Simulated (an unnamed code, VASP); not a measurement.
# AlAs: VASP beside the unnamed code, part 3 of 3

Wanted: the spread between two codes on one cell, functional and k mesh.

VASP 6.6.1 and the unnamed code.

So far: Set-up; the unnamed code: zone-centre phonons, LDA; VASP: zone-centre phonons, LDA; Comparison.

**5. The unnamed code: relaxation of cell and atoms, HSE06**

Level of this step: the unnamed code beside VASP: Kohn-Sham DFT, plane waves, HSE06 (unnamed code).

The relaxed volume is the usual yardstick between codes: its relative difference is about their pressure difference at one cell divided by the bulk modulus. The cell compared in this pair holds 45.35 Å³, against 44.79 Å³ for the pair before.

input.yaml

```yaml
crystal:
  lattice:
    - [0.0, 2.8304, 2.8304]
    - [2.8304, 0.0, 2.8304]
    - [2.8304, 2.8304, 0.0]
  atoms:
    - { symbol: As, position: [0.75, 0.75, 0.75] }
    - { symbol: Al, position: [0.0, 0.0, 0.0] }
hamiltonian:
  xc: { exchange: pbe, correlation: pbe, exx: { coeff: 0.25, omega: 0.2 } }
  pseudopotentials: { kind: paw }
kpoints:
  mp_grid: { grid: [6, 6, 6] }
scf:
  occupations: { method: gaussian, width: 0.03 }
relax:
  f_tol: 0.01
  max_steps: 60
  cell: { stress_tol: 0.05 }
output:
  forces: true
  stress: true
```

Started as:

```
> dft run input.yaml --threads 4 --pin off --max-ram 9216MiB --backend cpu --events-out ev --progress --plain --runs-dir out
```

Numbers of over 12 decimals in the logs are rounded to 6 here.

Log:

```text
[...]
Crystal: 2 atoms, lattice volume = 45.350 Å³
Basis set: ecut = 420 eV, 893 PW (Γ), exchange–correlation on 54×54×54 points (8 copies of the dense FFT grid, shifted against one another)
Bands: 13, of which v1, the nominal top of the filled ones, is band 9 counted from 1 (8 counted from 0)
Symmetry: 24 space group operations
[...]
k-points: 16 of 216 (time reversal used)
[...]
--- Relaxed structure (3 steps of the walk, 3 accepted, 1 SCFs on fresh bases) ---
  F+E_penalty+E_count = -5396.32596459 eV   max|allowed force component| = 4.044e-17 eV/Å   (the final SCF, on the basis selected at the relaxed cell)
  cell:  # Å, volume = 45.8684 Å³
    - [0, 2.841152, 2.841152]
    - [2.841152, 0, 2.841152]
    - [2.841152, 2.841152, 0]
  atoms:
    - { symbol: As, position: [0.750000, 0.750000, 0.750000] }
    - { symbol: Al, position: [0, 0, 0] }
[key lines of the parts left out:]
Free energy (F): -5396.325965 eV
Fermi energy:    6.849977 eV
P = ⅓ Tr σ = 0.0038 GPa (0.038 kbar)
```

The job ended after 38 s (4 threads of Arm Neoverse V1, shared host; peak memory 1.3 GiB).

**6. VASP: relaxation of cell and atoms, HSE06**

The same cell, functional, mesh and smearing now go to VASP, with its own data sets and cutoff.

INCAR

```
SYSTEM = AlAs
PREC = Accurate
ENCUT = 450
EDIFF = 1E-07
NELM = 100
ISMEAR = 0
SIGMA = 0.03
LREAL = .FALSE.
ALGO = Normal
LHFCALC = .TRUE.
AEXX = 0.25
GGA = PE
HFSCREEN = 0.2
LASPH = .TRUE.
NBANDS = 10
PRECFOCK = Fast
LORBIT = 11
LWAVE = .FALSE.
LCHARG = .FALSE.
KPAR = 2
IBRION = 2
NSW = 50
ISIF = 3
EDIFFG = -0.002
```

POSCAR

```
AlAs
1.0
    0.0000000000      2.8304000000      2.8304000000
    2.8304000000      0.0000000000      2.8304000000
    2.8304000000      2.8304000000      0.0000000000
As Al
1 1
Direct
    0.7500000000      0.7500000000      0.7500000000
    0.0000000000      0.0000000000      0.0000000000
```

KPOINTS

```
Automatic mesh
0
Gamma
6 6 6
0 0 0
```

Potentials, in the order of the species: As and Al (PBE family, release 64).

Started as:

```
> mpirun -np 2 vasp_std
```

Log:

```text
[banner, memory and clock lines left out]
running    2 mpi-ranks, on    1 nodes
[...]
LDA part: xc-table for (Slater+PW92), standard interpolation
 found WAVECAR, reading the header
 POSCAR, INCAR and KPOINTS ok, starting setup
[...]
reading WAVECAR
 the WAVECAR file was read successfully
 initial charge from wavefunction
 entering main loop
       N       E                     dE             d eps       ncg     rms          rms(c)
DAV:   1    -0.109904311186E+02   -0.10990E+02   -0.77206E-01   396   0.496E+00    0.892E+00
DAV:   2    -0.109954583300E+02   -0.50272E-02   -0.11533E-02   356   0.705E-01    0.578E+00
DAV:   3    -0.109945184914E+02    0.93984E-03   -0.37064E-04   386   0.134E-01    0.353E+00
DAV:   4    -0.109941512764E+02    0.36722E-03   -0.97501E-05   348   0.602E-02    0.207E+00
[...]
DAV:  12    -0.109939782968E+02   -0.18638E-06   -0.59462E-08   298   0.167E-03    0.227E-02
DAV:  13    -0.109939784095E+02   -0.11276E-06   -0.25239E-08   196   0.112E-03    0.131E-02
[...]
DAV:  12    -0.109944587561E+02    0.53494E-07   -0.80938E-09   164   0.560E-04
   2 F= -.10994459E+02 E0= -.10994459E+02  d E =-.480293E-03
 trial-energy change:   -0.000480  1 .order   -0.000507   -0.002438    0.001424
 step:   0.6216(harm=  0.6312)  dis= 0.00000  next Energy=   -10.994730 (dE=-0.751E-03)
[...]
N       E                     dE             d eps       ncg     rms          rms(c)
DAV:   1    -0.109949627332E+02   -0.50392E-03   -0.66715E-03   334   0.399E-01    0.104E-01
DAV:   2    -0.109948122803E+02    0.15045E-03   -0.15733E-04   358   0.752E-02    0.640E-02
DAV:   3    -0.109947435377E+02    0.68743E-04   -0.15035E-04   330   0.522E-02    0.227E-02
DAV:   4    -0.109947340077E+02    0.95300E-05   -0.36284E-05   346   0.271E-02    0.133E-02
DAV:   5    -0.109947313735E+02    0.26342E-05   -0.44755E-06   348   0.101E-02    0.165E-02
DAV:   6    -0.109947304602E+02    0.91330E-06   -0.96563E-07   348   0.481E-03    0.127E-02
DAV:   7    -0.109947302578E+02    0.20243E-06   -0.33268E-07   332   0.271E-03    0.940E-03
DAV:   8    -0.109947302400E+02    0.17729E-07   -0.98966E-08   166   0.156E-03
   3 F= -.10994730E+02 E0= -.10994730E+02  d E =-.751777E-03
[...]
reached required accuracy - stopping structural energy minimisation
```

Parts of OUTCAR (step 6):

```text
  Total       -0.0000217     -0.0000217     -0.0000217      0.0000000      0.0000000     -0.0000000
  in kB       -0.0007613     -0.0007613     -0.0007613      0.0000000      0.0000000     -0.0000000
  external PRESSURE =      -0.0007613 kB  Pullay stress =       0.0000000 kB

 POSITION                                       TOTAL-FORCE (eV/Angst)
 -----------------------------------------------------------------------------------
      4.25728      4.25728      4.25728        -0.000000      0.000000     -0.000000
      0.00000      0.00000      0.00000         0.000000     -0.000000      0.000000
 -----------------------------------------------------------------------------------
    total drift:                               -0.000000      0.000000      0.000000

  FREE ENERGIE OF THE ION-ELECTRON SYSTEM (eV)
  ---------------------------------------------------
  free  energy   TOTEN  =       -10.9947302400 eV

  energy  without entropy=      -10.9947302400  energy(sigma->0) =      -10.99473024

 reached required accuracy - stopping structural energy minimisation

[... 3 further parts left out ...]
[key lines of the parts left out:]
E-fermi :   3.5324
```

**7. Comparison**

What differs besides the data sets and the points named for the pairs above, as far as they apply: exact exchange at q = 0 is treated differently, which shows on coarse meshes; VASP keeps PBE cores, the unnamed code makes them for the functional; both relaxations stop at a tolerance, which leaves soft axes loose, and VASP keeps its plane-wave basis; the unnamed code adds a Pulay correction to the stress that steers its cell, VASP none; VASP takes a coarser grid for exact exchange (PRECFOCK = Fast). Total energies have different zeros and are not compared.

Compared:

```tsv
quantity	unnamed code	VASP	difference
volume (Å³)	45.87	45.73	+0.31 %
edge a after relaxation, in the typed setting (Å)	4.018	4.014	+0.10 %
```

The walks stopped with 0.00 GPa left in the unnamed code and 0.00 GPa in VASP; each walk ends within a tolerance, so the volume difference is uncertain by about these residues over the bulk modulus, most in soft cells.

**8. Outcome**

- difference in mode 4 to 6 (zone-centre phonons, LDA): -0.68 %
- difference in ε∞ xx (zone-centre phonons, LDA): -1.7 %
- difference in volume (relaxation of cell and atoms, HSE06): 0.31 %

What this shows: The difference in volume is 0.31 % (relaxation of cell and atoms, HSE06), within the 1.2 % picked in this series as the mark of a large difference, as far as the stopping tolerances let one tell. Among the rows given in per cent, the largest difference of the zone-centre phonons, LDA pair is in ε∞ xx, -1.7 %; the dielectric tensor converges slowly with the mesh, which the unnamed code refines and VASP takes as typed. How closely two codes agree says nothing of how well the functional describes the real material.

[Lines on the potential files, build, host, timing and source positions are cut from VASP's logs without a mark.]

[Logs are printed without paths, hosts, clocks, repeated set-up lines and the standing remarks that a program may print on its own settings, such as how far it seeks lower states.]

[Hosts, paths, dates, database ids (printed as entryN), source tags and the programs' standing remarks are cut or masked in the printed files.]
